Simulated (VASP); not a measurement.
# YS (Fm-3m) in VASP: single point with r2SCAN

Aim: the single point of YS with r2SCAN.

All numbers are computed with VASP 6.6.1; they aren't measurements. Logs are shortened: lines on timing, memory, paths and dates and some standing lists are left out, and cuts for length are marked.

## (1) Starting point

It takes space group Fm-3m (No. 225, cubic). The conventional cell has a = 5.487 Å, b = 5.487 Å, c = 5.487 Å, α = 90.00°, β = 90.00°, γ = 90.00°. Y (site symmetry m-3m) has 6 S at 2.74 Å as nearest neighbours. Around S (site symmetry m-3m) lie 6 Y at 2.74 Å.

## (2) Single point, r2SCAN

POSCAR reads:

```
YS
1.0
    0.0000000000      2.7436500000      2.7436500000
    2.7436500000      0.0000000000      2.7436500000
    2.7436500000      2.7436500000      0.0000000000
Y S
1 1
Direct
    0.5000000000      0.5000000000      0.5000000000
    0.0000000000      0.0000000000      0.0000000000
```

INCAR.step1 reads:

```
SYSTEM = YS
ALGO = Normal ; EDIFF = 1E-4
ENCUT = 520 ; GGA = PE
ISMEAR = -1 ; LASPH = .True.
LCHARG = .False. ; LREAL = .False.
LWAVE = .True. ; NBANDS = 16
NELM = 100 ; PREC = Accurate
SIGMA = 0.02
```

INCAR.step2 reads:

```
SYSTEM = YS
ALGO = Normal ; EDIFF = 1E-6
ENCUT = 520 ; ISIF = 2
ISMEAR = -1 ; ISTART = 1
LASPH = .True. ; LCHARG = .False.
LMIXTAU = .True. ; LREAL = .False.
LWAVE = .False. ; METAGGA = R2SCAN
NBANDS = 16 ; NELM = 100
PREC = Accurate ; SIGMA = 0.02
```

KPOINTS reads:

```
k-points
0
Gamma
  10 10 10
  0 0 0
```

Potentials or basis: VASP PAW PBE potentials, release 64 (Y_sv, S).

Launch:

```sh
$ cat potpaw_PBE.64/Y_sv/POTCAR potpaw_PBE.64/S/POTCAR > POTCAR
$ cp INCAR.step1 INCAR
$ mpirun -np 1 vasp_std > vasp.out
$ cp INCAR.step2 INCAR
$ mpirun -np 1 vasp_std > vasp.out
```

OUTCAR:

```text
SYSTEM = YS
   EDIFF = 1E-6
   ENCUT = 520
   ISIF = 2
   ISMEAR = -1
   ISTART = 1
   LASPH = .True.
   LREAL = .False.
   METAGGA = R2SCAN
   NELM = 100
   PREC = Accurate

 ion  position               nearest neighbor table
   1  0.500  0.500  0.500-   2 2.74   2 2.74   2 2.74   2 2.74   2 2.74   2 2.74
   2  0.000  0.000  0.000-   1 2.74   1 2.74   1 2.74   1 2.74   1 2.74   1 2.74

  LATTYP: Found a face centered cubic cell.
 ALAT       =     5.4873000000

  Lattice vectors:

 A1 = (   0.0000000000,   2.7436500000,   2.7436500000)
 A2 = (   2.7436500000,   0.0000000000,   2.7436500000)
 A3 = (   2.7436500000,   2.7436500000,   0.0000000000)

Analysis of symmetry for initial positions (statically):
=====================================================================
 Subroutine PRICEL returns:
 Original cell was already a primitive cell.

 Routine SETGRP: Setting up the symmetry group for a
 face centered cubic supercell.

 Subroutine GETGRP returns: Found 48 space group operations
 (whereof 48 operations were pure point group operations)
 out of a pool of 48 trial point group operations.

The static configuration has the point symmetry O_h .

Analysis of symmetry for dynamics (positions and initial velocities):
=====================================================================
 Subroutine PRICEL returns:
 Original cell was already a primitive cell.

 Routine SETGRP: Setting up the symmetry group for a
 face centered cubic supercell.

 Subroutine GETGRP returns: Found 48 space group operations
 (whereof 48 operations were pure point group operations)
 out of a pool of 48 trial point group operations.

The dynamic configuration has the point symmetry O_h .

 Subroutine INISYM returns: Found 48 space group operations
 (whereof 48 operations are pure point group operations),
 and found     1 'primitive' translations

----------------------------------------------------------------------------------------

                                     Primitive cell

  volume of cell :      41.3063

  direct lattice vectors                    reciprocal lattice vectors
     0.000000000  2.743650000  2.743650000    -0.182238988  0.182238988  0.182238988
     2.743650000  0.000000000  2.743650000     0.182238988 -0.182238988  0.182238988
     2.743650000  2.743650000  0.000000000     0.182238988  0.182238988 -0.182238988

  length of vectors
     3.880107040  3.880107040  3.880107040     0.315647187  0.315647187  0.315647187

  position of ions in fractional coordinates (direct lattice)
[... 79 lines left out ...]
   EDIFF  = 0.1E-05   stopping-criterion for ELM
   LREAL  =      F    real-space projection
   EDIFFG = 0.1E-04   stopping-criterion for IOM
   NSW    =      0    number of steps for IOM
   IBRION =     -1    ionic relax: 0-MD 1-quasi-New 2-CG
   NFREE  =      0    steps in history (QN), initial steepest desc. (CG)
   ISIF   =      2    stress and relaxation
   ISYM   =      2    0-nonsym 1-usesym 2-fastsym
   POTIM  = 0.5000    time-step for ionic-motion
   TEBEG  =    0.0;   TEEND  =   0.0 temperature during run
   PSTRESS=    0.0 pullay stress
   NELECT =      17.0000    total number of electrons
   NUPDOWN=      -1.0000    fix difference up-down
   EMIN   =  10.00;   EMAX   =-10.00  energy-range for DOS
   EFERMI =   0.00;   METHOD = LEGACY
   ISMEAR =    -1;   SIGMA  =   0.02  broadening in eV -4-tet -1-fermi 0-gaus
   EFERMI_NEDOS =   21; number of points for ismear=-14 and -15
   IALGO  =     38    algorithm
   IMIX   =      4    mixing-type and parameters
     AMIX     =   0.40;   BMIX     =  1.00
     AMIX_MAG =   1.60;   BMIX_MAG =  1.00
  volume/ion in A,a.u.               =      20.65       139.37
  Fermi-wavevector in a.u.,A,eV,Ry     =   1.217734  2.301184 20.175754  1.482876
  Thomas-Fermi vector in A             =   2.353044
   LORBIT       =      0    0 simple, 1 ext, 2 COOP (PROOUT), +10 PAW based schemes
   METAGGA = R2SCAN    functional components
   LHFCALC =     F    Hartree Fock is set to
   AEXX    =    0.0000 exact exchange contribution
   IVDW    =     0    specifies the selected vdW correction
   LEPSILON=     F    determine dielectric tensor
   LRPA    =     F    only Hartree local field effects (RPA)
 non-spin polarized calculation
  energy-cutoff  :      520.00
  volume of cell :       41.31
 maximum number of plane-waves:      1139
 NGX is ok and might be reduce to    30
   NGX = 15   NGY = 15   NGZ = 15

 number of electron      16.9999999 magnetization

 Free energy of the ion-electron system (eV)
  ---------------------------------------------------
  ext. energy  EPLUGINS =         0.00000000
  ---------------------------------------------------
  free energy    TOTEN  =       -32.82488461 eV

  energy without entropy =      -32.82302410  energy(sigma->0) =      -32.82395436

 E-fermi :   7.1549     XC(G=0): -11.0637

 val. band max:        7.1466366527   @ k =   0.1000   0.0000   0.0000
 cond. band min:       7.1778935402   @ k =  -0.4000   0.4000   0.2000
 fundamental gap:      0.0312568875
 Fermi energy:         7.1548693773

 k-point     1 :       0.0000    0.0000    0.0000
  band No.  band energies     occupation
      1     -37.9736      2.00000
      2     -17.2538      2.00000
      3     -17.2538      2.00000
      4     -17.2538      2.00000
      5      -8.9656      2.00000
      6       3.1967      2.00000
[... 433 lines left out ...]
      3     -17.3612      2.00000
      4     -17.3493      2.00000
      5      -8.2243      2.00000
      6       0.6282      2.00000
[... 8 lines left out ...]
     15      14.6117      0.00000
     16      16.0029      0.00000

 [... further k-points ...]

------------------------ aborting loop because EDIFF is reached ----------------------------------------

  FORCE on cell =-STRESS in cart. coord.  units (eV):
  Direction    XX          YY          ZZ          XY          YZ          ZX
  --------------------------------------------------------------------------------------
  -------------------------------------------------------------------------------------
  Total        0.5435541      0.5435541      0.5435541      0.0000000      0.0000000      0.0000000
  in kB       21.0832354     21.0832354     21.0832354      0.0000000      0.0000000      0.0000000
  external PRESSURE =      21.0832354 kB  Pullay stress =       0.0000000 kB

 VOLUME and BASIS-vectors are now :
 -----------------------------------------------------------------------------
  energy-cutoff  :      520.00
  volume of cell :       41.31
      direct lattice vectors                 reciprocal lattice vectors
     0.000000000  2.743650000  2.743650000    -0.182238988  0.182238988  0.182238988
     2.743650000  0.000000000  2.743650000     0.182238988 -0.182238988  0.182238988
     2.743650000  2.743650000  0.000000000     0.182238988  0.182238988 -0.182238988

 POSITION                                       TOTAL-FORCE (eV/Angst)
 -----------------------------------------------------------------------------------
      2.74365      2.74365      2.74365        -0.000000      0.000000     -0.000000
      0.00000      0.00000      0.00000         0.000000     -0.000000      0.000000
 -----------------------------------------------------------------------------------
    total drift:                                0.000000     -0.000000      0.000000

  FREE ENERGIE OF THE ION-ELECTRON SYSTEM (eV)
  ---------------------------------------------------
  free  energy   TOTEN  =       -32.8248846148 eV

  energy  without entropy=      -32.8230240978  energy(sigma->0) =      -32.82395436
```

Wall time 98 s (1 thread of Intel Xeon Platinum 8488C (Sapphire Rapids), shared host); peak memory 0.2 GiB.

Results:

- Free energy: -32.8249 eV
- Pressure: 2.1 GPa
- Band gap on the k mesh: none (metal or under the smearing width)

Caveat: the PAW data sets were made with another functional, which shifts forces and pressure a little.
